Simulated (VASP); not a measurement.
# TiAs (P6_3/mmc) in VASP: a series of runs

TiAs is run at these levels: PBEsol; tasks: relaxation of cell and atoms, relaxation of shape and atoms at fixed volume, single point.

Everything below comes from runs of VASP 6.6.1. Logs are shortened: lines on timing, memory, paths and dates and some standing lists are left out, and cuts for length are marked.

**1. The cell of the first run**

It takes space group P6_3/mmc (No. 194, hexagonal). The conventional cell has a = 3.680 Å, b = 3.680 Å, c = 6.024 Å, α = 90.00°, β = 90.00°, γ = 120.00°. Within 3.4 Å of Ti (site symmetry -3m) lie 6 As at 2.60 Å and 2 Ti at 3.01 Å. As (site symmetry -6m2) has 6 Ti at 2.60 Å within 3.4 Å.

**2. Relaxation of cell and atoms, PBEsol**

The input, INCAR:

```
PREC = Accurate ; ENCUT = 600
EDIFF = 1E-6 ; ISMEAR = 0
SIGMA = 0.1 ; LREAL = False
LASPH = True ; NELM = 60
ALGO = Normal ; ISIF = 3
LWAVE = False ; LCHARG = False
GGA = PS ; IBRION = 2
NSW = 100 ; EDIFFG = -0.005
```

The input, KPOINTS:

```
regular mesh
0
Gamma
  12 12 8
```

The input, POSCAR:

```
TiAs
1.0
    3.6801875022      0.0000000000      0.0000000000
   -1.8400937511      3.1871358676      0.0000000000
    0.0000000000      0.0000000000      6.0236670400
Ti As
2 2
Direct
    0.0000000000      0.0000000000      0.5000000000
    0.0000000000      0.0000000000      0.0000000000
    0.6666666700      0.3333333300      0.7500000000
    0.3333333300      0.6666666700      0.2500000000
```

Potentials or basis: VASP PAW PBE potentials, release 64 (Ti_sv, As).

Run with:

```console
$ cat potpaw_PBE.64/Ti_sv/POTCAR potpaw_PBE.64/As/POTCAR > POTCAR
$ mpirun -np 1 vasp_std > vasp.out
```

OUTCAR:

```text
PREC = Accurate
   ENCUT = 600
   EDIFF = 1E-6
   ISMEAR = 0
   LREAL = False
   LASPH = True
   NELM = 60
   ISIF = 3
   GGA = PS
   IBRION = 2
   NSW = 100
   EDIFFG = -0.005

 ion  position               nearest neighbor table
   1  0.000  0.000  0.500-   3 2.60   4 2.60   3 2.60   4 2.60   3 2.60   4 2.60
   2  0.000  0.000  0.000-   3 2.60   4 2.60   3 2.60   4 2.60   3 2.60   4 2.60
   3  0.667  0.333  0.750-   1 2.60   2 2.60   1 2.60   2 2.60   1 2.60   2 2.60
   4  0.333  0.667  0.250-   1 2.60   2 2.60   1 2.60   2 2.60   1 2.60   2 2.60

  LATTYP: Found a hexagonal cell.
 ALAT       =     3.6801875022
 C/A-ratio  =     1.6367826466

  Lattice vectors:

 A1 = (   3.6801875022,   0.0000000000,   0.0000000000)
 A2 = (  -1.8400937511,   3.1871358676,   0.0000000000)
 A3 = (   0.0000000000,   0.0000000000,   6.0236670400)

Analysis of symmetry for initial positions (statically):
=====================================================================
 Subroutine PRICEL returns:
 Original cell was already a primitive cell.

 Routine SETGRP: Setting up the symmetry group for a
 hexagonal supercell.

 Subroutine GETGRP returns: Found 24 space group operations
 (whereof 12 operations were pure point group operations)
 out of a pool of 24 trial point group operations.

The static configuration has the point symmetry D_3d.
 The point group associated with its full space group is D_6h.

Analysis of symmetry for dynamics (positions and initial velocities):
=====================================================================
 Subroutine PRICEL returns:
 Original cell was already a primitive cell.

 Routine SETGRP: Setting up the symmetry group for a
 hexagonal supercell.

 Subroutine GETGRP returns: Found 24 space group operations
 (whereof 12 operations were pure point group operations)
 out of a pool of 24 trial point group operations.

The dynamic configuration has the point symmetry D_3d.
 The point group associated with its full space group is D_6h.

 Subroutine INISYM returns: Found 24 space group operations
 (whereof 12 operations are pure point group operations),
 and found     1 'primitive' translations

----------------------------------------------------------------------------------------

                                     Primitive cell

  volume of cell :      70.6531

  direct lattice vectors                    reciprocal lattice vectors
     3.680187502  0.000000000  0.000000000     0.271725286  0.156880667  0.000000000
    -1.840093751  3.187135868  0.000000000     0.000000000  0.313761334  0.000000000
     0.000000000  0.000000000  6.023667040     0.000000000  0.000000000  0.166011832
[... 101 lines left out ...]
   EMIN   =  10.00;   EMAX   =-10.00  energy-range for DOS
   EFERMI =   0.00;   METHOD = LEGACY
   ISMEAR =     0;   SIGMA  =   0.10  broadening in eV -4-tet -1-fermi 0-gaus
   EFERMI_NEDOS =   21; number of points for ismear=-14 and -15
   IALGO  =     38    algorithm
   IMIX   =      4    mixing-type and parameters
     AMIX     =   0.40;   BMIX     =  1.00
     AMIX_MAG =   1.60;   BMIX_MAG =  1.00
  volume/ion in A,a.u.               =      17.66       119.20
  Fermi-wavevector in a.u.,A,eV,Ry     =   1.282894  2.424317 22.392686  1.645816
  Thomas-Fermi vector in A             =   2.415178
   LORBIT       =      0    0 simple, 1 ext, 2 COOP (PROOUT), +10 PAW based schemes
   GGA     = PS    functional components
   LHFCALC =     F    Hartree Fock is set to
   AEXX    =    0.0000 exact exchange contribution
   IVDW    =     0    specifies the selected vdW correction
   LEPSILON=     F    determine dielectric tensor
   LRPA    =     F    only Hartree local field effects (RPA)
 conjugate gradient relaxation of ions
 non-spin polarized calculation
 Gauss-broadening in eV      SIGMA  =   0.10
  energy-cutoff  :      600.00
  volume of cell :       70.65
 maximum number of plane-waves:      2394
 NGX is ok and might be reduce to    30
   NGX = 15   NGY = 15   NGZ = 25

--------------------------------------- Ionic step        1  -------------------------------------------

 number of electron      33.9999992 magnetization

 Free energy of the ion-electron system (eV)
  ---------------------------------------------------
  ext. energy  EPLUGINS =         0.00000000
  ---------------------------------------------------
  free energy    TOTEN  =       -30.71990618 eV

  energy without entropy =      -30.70325031  energy(sigma->0) =      -30.71157824

------------------------ aborting loop because EDIFF is reached ----------------------------------------

  FORCE on cell =-STRESS in cart. coord.  units (eV):
  Direction    XX          YY          ZZ          XY          YZ          ZX
  --------------------------------------------------------------------------------------
  -------------------------------------------------------------------------------------
  Total       -1.6685105     -1.6685105     -1.0008012      0.0000000      0.0000000      0.0000000
  in kB      -37.8362453    -37.8362453    -22.6948302      0.0000000      0.0000000      0.0000000
  external PRESSURE =     -32.7891069 kB  Pullay stress =       0.0000000 kB
[... 215 lines left out ...]
--------------------------------------- Ionic step        7  -------------------------------------------

 number of electron      34.0000000 magnetization

 Free energy of the ion-electron system (eV)
  ---------------------------------------------------
  ext. energy  EPLUGINS =         0.00000000
  ---------------------------------------------------
  free energy    TOTEN  =       -30.74887020 eV

  energy without entropy =      -30.73208603  energy(sigma->0) =      -30.74047811

 E-fermi :   7.8171     XC(G=0): -11.3757

 val. band max:        7.8137095579   @ k =   0.0833   0.0000   0.1250
 cond. band min:       7.8183325867   @ k =   0.2500   0.2500   0.5000
 fundamental gap:      0.0046230288
 Fermi energy:         7.8171448343

 k-point     1 :       0.0000    0.0000    0.0000
  band No.  band energies     occupation
      1     -49.2028      2.00000
      2     -49.1768      2.00000
      3     -25.6166      2.00000
      4     -25.6166      2.00000
      5     -25.6033      2.00000
      6     -25.5881      2.00000
[... 565 lines left out ...]
     20       9.1242      0.00000
     21       9.3211      0.00000

 [... further k-points ...]

------------------------ aborting loop because EDIFF is reached ----------------------------------------

  FORCE on cell =-STRESS in cart. coord.  units (eV):
  Direction    XX          YY          ZZ          XY          YZ          ZX
  --------------------------------------------------------------------------------------
  -------------------------------------------------------------------------------------
  Total        0.0176433      0.0176433      0.0163383      0.0000000      0.0000000     -0.0000000
  in kB        0.4126331      0.4126331      0.3821138      0.0000000      0.0000000     -0.0000000
  external PRESSURE =       0.4024600 kB  Pullay stress =       0.0000000 kB
[... 19 lines left out ...]
  FREE ENERGIE OF THE ION-ELECTRON SYSTEM (eV)
  ---------------------------------------------------
  free  energy   TOTEN  =       -30.7488702005 eV

  energy  without entropy=      -30.7320860270  energy(sigma->0) =      -30.74047811

 reached required accuracy - stopping structural energy minimisation
```

CONTCAR:

```text
TiAs
   1.00000000000000
     3.6065316278206163   -0.0000000000000000    0.0000000000000000
    -1.8032658139103082    3.1233480092492125   -0.0000000000000000
     0.0000000000000000    0.0000000000000000    6.0815638421927378
  Ti              As
     2     2
Direct
     0.0000000000000000    0.0000000000000000    0.5000000000000000
     0.0000000000000000    0.0000000000000000    0.0000000000000000
     0.6666666699999979    0.3333333300000021    0.7500000000000000
     0.3333333300000021    0.6666666699999979    0.2500000000000000

  0.00000000E+00  0.00000000E+00  0.00000000E+00
  0.00000000E+00  0.00000000E+00  0.00000000E+00
  0.00000000E+00  0.00000000E+00  0.00000000E+00
  0.00000000E+00  0.00000000E+00  0.00000000E+00
```

It took 11 min on 1 thread of Intel Xeon Platinum 8488C (Sapphire Rapids), shared host; peak memory 0.32 GiB.

Results:

```
Free energy                           : -30.7489 eV
Relaxed volume                        : 17.13 Å³/atom
Relaxed cell                          : a = 3.607 Å, b = 3.607 Å, c = 6.082 Å, α = 90.00°, β = 90.00°, γ = 120.00°
Space group after relaxing (to 0.1 Å) : P6_3/mmc (No. 194)
Energy gained by relaxing             : 7.2 meV/atom
Ionic steps                           : 7
Pressure after relaxing               : 0.0 GPa
Band gap on the k mesh                : zero (bands 17 and 18 overlap by 0.95 eV)
```

Step by step:
| step | energy change (eV) | largest force (eV/Å) | pressure (GPa) | volume (Å³) |
| --- | --- | --- | --- | --- |
| 1 | 0.0000 | 0.0000 | -3.28 | 70.65 |
| 2 | -0.0067 | 0.0000 | 3.39 | 67.02 |
| 3 | -0.0222 | 0.0000 | 0.20 | 68.64 |
| 4 | -0.0265 | 0.0000 | 0.11 | 68.59 |
| 5 | -0.0286 | 0.0000 | 0.05 | 68.54 |
| 6 | -0.0271 | 0.0000 | -0.03 | 68.42 |
| 7 | -0.0290 | 0.0000 | 0.04 | 68.51 |

Final structure:
```yaml
crystal:
  lattice:
    - [3.60653, 0.00000, 0.00000]
    - [-1.80327, 3.12335, 0.00000]
    - [0.00000, 0.00000, 6.08156]
  atoms:
    - { symbol: Ti, position: [0.00000, 0.00000, 0.50000] }
    - { symbol: Ti, position: [0.00000, 0.00000, 0.00000] }
    - { symbol: As, position: [0.66667, 0.33333, 0.75000] }
    - { symbol: As, position: [0.33333, 0.66667, 0.25000] }
```

Caveat: the PAW data sets were made with another functional, which shifts forces and pressure a little.

**3. Relaxation of shape and atoms at fixed volume, PBEsol (18.11 Å³/atom)**

This run uses another cell than the first one, of 18.11 Å³/atom.

The input, INCAR:

```
PREC = Accurate
ENCUT = 600
EDIFF = 1E-6
ISMEAR = 0
SIGMA = 0.1
LREAL = False
LASPH = True
NELM = 100
ALGO = Normal
ISIF = 4
LWAVE = False
LCHARG = False
GGA = PS
IBRION = 2
NSW = 50
EDIFFG = -0.01
```

The input, KPOINTS:

```
Automatic mesh
0
Gamma
  12 12 8
```

The input, POSCAR:

```
TiAs
1.0
    3.6868798933      0.0000000000      0.0000000000
   -1.8434399466      3.1929316483      0.0000000000
    0.0000000000      0.0000000000      6.1546438856
Ti As
2 2
Direct
    0.0000000000      0.0000000000      0.5000000000
    0.0000000000      0.0000000000      0.0000000000
    0.6666666667      0.3333333333      0.7500000000
    0.3333333333      0.6666666667      0.2500000000
```

Potentials or basis: VASP PAW PBE potentials, release 64 (Ti_sv, As).

Run with:

```console
$ cat potpaw_PBE.64/Ti_sv/POTCAR potpaw_PBE.64/As/POTCAR > POTCAR
$ mpirun -np 1 vasp_std > vasp.out
```

OUTCAR:

```text
PREC = Accurate
   ENCUT = 600
   EDIFF = 1E-6
   ISMEAR = 0
   LREAL = False
   LASPH = True
   NELM = 100
   ISIF = 4
   GGA = PS
   IBRION = 2
   NSW = 50
   EDIFFG = -0.01

 ion  position               nearest neighbor table
   1  0.000  0.000  0.500-   3 2.63   4 2.63   4 2.63   3 2.63   3 2.63   4 2.63
   2  0.000  0.000  0.000-   3 2.63   4 2.63   4 2.63   3 2.63   3 2.63   4 2.63
   3  0.667  0.333  0.750-   1 2.63   2 2.63   1 2.63   2 2.63   1 2.63   2 2.63
   4  0.333  0.667  0.250-   1 2.63   2 2.63   1 2.63   2 2.63   1 2.63   2 2.63

  LATTYP: Found a hexagonal cell.
 ALAT       =     3.6868798933
 C/A-ratio  =     1.6693366922

  Lattice vectors:

 A1 = (   3.6868798933,   0.0000000000,   0.0000000000)
 A2 = (  -1.8434399466,   3.1929316483,   0.0000000000)
 A3 = (   0.0000000000,   0.0000000000,   6.1546438856)

[... 302 lines left out ...]
  free energy    TOTEN  =       -30.66959104 eV

  energy without entropy =      -30.65208051  energy(sigma->0) =      -30.66083578

 E-fermi :   7.2510     XC(G=0): -11.1109

 val. band max:        7.2413241383   @ k =   0.1667   0.0833   0.5000
 cond. band min:       7.2565707406   @ k =   0.0833   0.0000   0.0000
 fundamental gap:      0.0152466024
 Fermi energy:         7.2509784296

 k-point     1 :       0.0000    0.0000    0.0000
  band No.  band energies     occupation
      1     -49.9155      2.00000
      2     -49.8922      2.00000
      3     -26.3253      2.00000
      4     -26.3253      2.00000
      5     -26.2996      2.00000
      6     -26.2996      2.00000
[... 565 lines left out ...]
     20       8.4199      0.00000
     21       8.5432      0.00000

 [... further k-points ...]

------------------------ aborting loop because EDIFF is reached ----------------------------------------

  FORCE on cell =-STRESS in cart. coord.  units (eV):
  Direction    XX          YY          ZZ          XY          YZ          ZX
  --------------------------------------------------------------------------------------
  -------------------------------------------------------------------------------------
  Total       -2.8168071     -2.8168071     -2.7895555     -0.0000000     -0.0000000      0.0000000
  in kB      -62.2896876    -62.2896876    -61.6870562     -0.0000000     -0.0000000      0.0000000
  external PRESSURE =     -62.0888105 kB  Pullay stress =       0.0000000 kB
[... 19 lines left out ...]
  FREE ENERGIE OF THE ION-ELECTRON SYSTEM (eV)
  ---------------------------------------------------
  free  energy   TOTEN  =       -30.6695910427 eV

  energy  without entropy=      -30.6520805129  energy(sigma->0) =      -30.66083578

 reached required accuracy - stopping structural energy minimisation
```

Wall time 5.3 min (1 thread of Intel Xeon Platinum 8488C (Sapphire Rapids), shared host); peak memory 0.32 GiB.

What came out:

| Item | Value |
| --- | --- |
| Free energy | -30.6696 eV |
| Energy gained by relaxing | 0.1 meV/atom |
| Ionic steps | 4 |
| Pressure after relaxing | -6.2 GPa |
| Band gap on the k mesh | zero (bands 17 and 18 overlap by 0.79 eV) |

Step by step:
| step | energy change (eV) | largest force (eV/Å) | pressure (GPa) | volume (Å³) |
| --- | --- | --- | --- | --- |
| 1 | 0.0000 | 0.0000 | -6.29 | 72.45 |
| 2 | -0.0004 | 0.0000 | -6.27 | 72.45 |
| 3 | -0.0005 | 0.0000 | -6.24 | 72.45 |
| 4 | -0.0005 | 0.0000 | -6.21 | 72.45 |

Final structure:
```cif
data_structure
_symmetry_space_group_name_H-M 'P 1'
_symmetry_Int_Tables_number 1
_cell_length_a 3.6967
_cell_length_b 3.6967
_cell_length_c 6.1221
_cell_angle_alpha 90.000
_cell_angle_beta 90.000
_cell_angle_gamma 120.000
_cell_volume 72.45
loop_
_atom_site_label
_atom_site_type_symbol
_atom_site_fract_x
_atom_site_fract_y
_atom_site_fract_z
_atom_site_occupancy
Ti1 Ti 0.00000 0.00000 0.50000 1
Ti2 Ti 0.00000 0.00000 0.00000 1
As1 As 0.66667 0.33333 0.75000 1
As2 As 0.33333 0.66667 0.25000 1
```

Caveat: the PAW data sets were made with another functional, which shifts forces and pressure a little.

**4. Single point, PBEsol**

This run uses another cell than the first one, of 17.09 Å³/atom.

The input, INCAR:

```
SYSTEM = TiAs
PREC     = Accurate       ! precision mode
ENCUT    = 520            ! plane-wave cutoff, eV
EDIFF    = 1E-6           ! SCF threshold, eV
ISMEAR   = 0              ! smearing method
SIGMA    = 0.1            ! smearing width, eV
LREAL    = .False.        ! projectors in reciprocal space
LASPH    = .True.         ! aspherical terms in the spheres
NELM     = 60             ! most SCF steps
ALGO     = Normal         ! electronic algorithm
ISIF     = 2              ! what is computed and relaxed
LWAVE    = .False.        ! write WAVECAR
LCHARG   = .False.        ! write CHGCAR
GGA      = PS             ! functional
NBANDS   = 25             ! bands
```

The input, KPOINTS:

```
Automatic mesh
0
Gamma
  12 12 8
  0 0 0
```

The input, POSCAR:

```
TiAs
1.0
    3.6036069862      0.0000000000      0.0000000000
   -1.8018034931      3.1208151953      0.0000000000
    0.0000000000      0.0000000000      6.0777132130
Ti As
2 2
Direct
    0.0000000000      0.0000000000      0.5000000000
    0.0000000000      0.0000000000      0.0000000000
    0.6666666667      0.3333333333      0.7500000000
    0.3333333333      0.6666666667      0.2500000000
```

Run with:

```console
$ cat potpaw_PBE.64/Ti_sv/POTCAR potpaw_PBE.64/As/POTCAR > POTCAR
$ mpirun -np 1 vasp_std > vasp.out
```

It took 2.4 min on 1 thread of Intel Xeon Platinum 8259CL at 2.50GHz (Skylake/Cascade Lake), shared host; peak memory 0.28 GiB.

The run converged. Its results:

* Free energy: -30.7477 eV
* Pressure: 0.3 GPa
* Band gap on the k mesh: zero (bands 17 and 18 overlap by 0.96 eV)

Levels at points of the mesh, in eV from the Fermi level:
```
           k point  band 13  band 14  band 15  band 16  band 17  band 18  band 19  band 20  band 21  band 22
(0.00, 0.00, 0.00)    -2.76    -1.39    -0.12    -0.12    -0.04    -0.04     0.70     1.09     1.09     1.54
(0.50, 0.00, 0.00)    -3.63    -3.05    -2.88    -1.55    -1.22     0.44     1.10     1.24     1.55     1.64
(0.00, 0.00, 0.50)    -1.88    -1.88    -1.88    -1.88     0.46     0.46     0.46     0.46     1.11     1.11
(0.50, 0.00, 0.50)    -2.69    -2.69    -2.24    -2.24    -0.39    -0.39     1.38     1.38     1.75     1.75
```

Caveat: the PAW data sets were made with another functional, which shifts forces and pressure a little.

**5. Overview**

```tsv
task	cell	cutoff (eV)	gap on the mesh (eV)	pressure (GPa)
relaxation of cell and atoms	relaxed from a = 3.680, b = 3.680, c = 6.024 Å, angles 90.0, 90.0, 120.0°, 4 atoms	600	none	0.0
relaxation of shape and atoms at fixed volume	relaxed from a = 3.687, b = 3.687, c = 6.155 Å, angles 90.0, 90.0, 120.0°, 4 atoms	600	none	-6.2
single point	a = 3.604, b = 3.604, c = 6.078 Å, angles 90.0, 90.0, 120.0°, 4 atoms	520	none	0.3
```

Alike in all rows: level PBEsol; potentials or basis VASP PAW PBE potentials, release 64 (Ti_sv, As); no spin polarisation; k mesh 12 × 12 × 8; smearing gaussian 0.1 eV.

Caveats: the PAW data sets were made with another functional, which shifts forces and pressure a little.

Absolute energies hang on the potentials; compare differences alone.
